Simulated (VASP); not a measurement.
Set up this calculation in VASP 6.6.1, as the native input.

```yaml
Task: electric field gradients
Functional: PBEsol
Potentials_or_basis: VASP PAW PBE potentials, release 64 (Ti_sv, Re)
Cutoff: 520 eV
k_mesh: 13 × 13 × 13
Occupations: fermi-dirac, width 0.05 eV
Spin: no spin polarisation
Dipole_correction: no
Further_INCAR_settings: ALGO = Normal; EDIFF = 1e-08; NBANDS = 16
```

The structure of TiRe lies in POSCAR:

```
TiRe
1.0
    3.1386496084      0.0000000000      0.0000000000
    0.0000000000      3.1386496084      0.0000000000
    0.0000000000      0.0000000000      3.1386496084
Ti Re
1 1
Direct
    0.5000000000      0.5000000000      0.5000000000
    0.0000000000      0.0000000000      0.0000000000
```

These files were run (other wordings do the same):

INCAR

```
SYSTEM = TiRe
PREC = Accurate ; ENCUT = 520
EDIFF = 1E-8 ; ISMEAR = -1
SIGMA = 0.05 ; LREAL = .False.
LASPH = .True. ; NELM = 60
ALGO = Normal ; ISIF = 2
LWAVE = .False. ; LCHARG = .False.
GGA = PS ; LEFG = .True.
NBANDS = 16
```

KPOINTS

```
regular mesh
0
Gamma
  13 13 13
  0 0 0
```

Potentials or basis: VASP PAW PBE potentials, release 64 (Ti_sv, Re).

The run is started by

```bash
$ cat potpaw_PBE.64/Ti_sv/POTCAR potpaw_PBE.64/Re/POTCAR > POTCAR
$ mpirun -np 1 vasp_std > vasp.out
```

Results of the run:

```json
{"Pressure": "-12.0 GPa", "Band gap on the k mesh": "zero (an odd number of electrons rules out a gap without spin polarisation)", "Largest electric field gradient by atom": "under 0.05 V/Å² on every atom"}
```

Caveat: the cell stands under tension; the PAW data sets were made with another functional, which shifts forces and pressure a little; spin-orbit coupling is left out, which moves the levels of the heavy elements.

Wall time 21 s on 1 thread of Intel(R) Xeon(R) Platinum 8488C (Sapphire Rapids), on a shared host, peak memory 0.17 GiB.
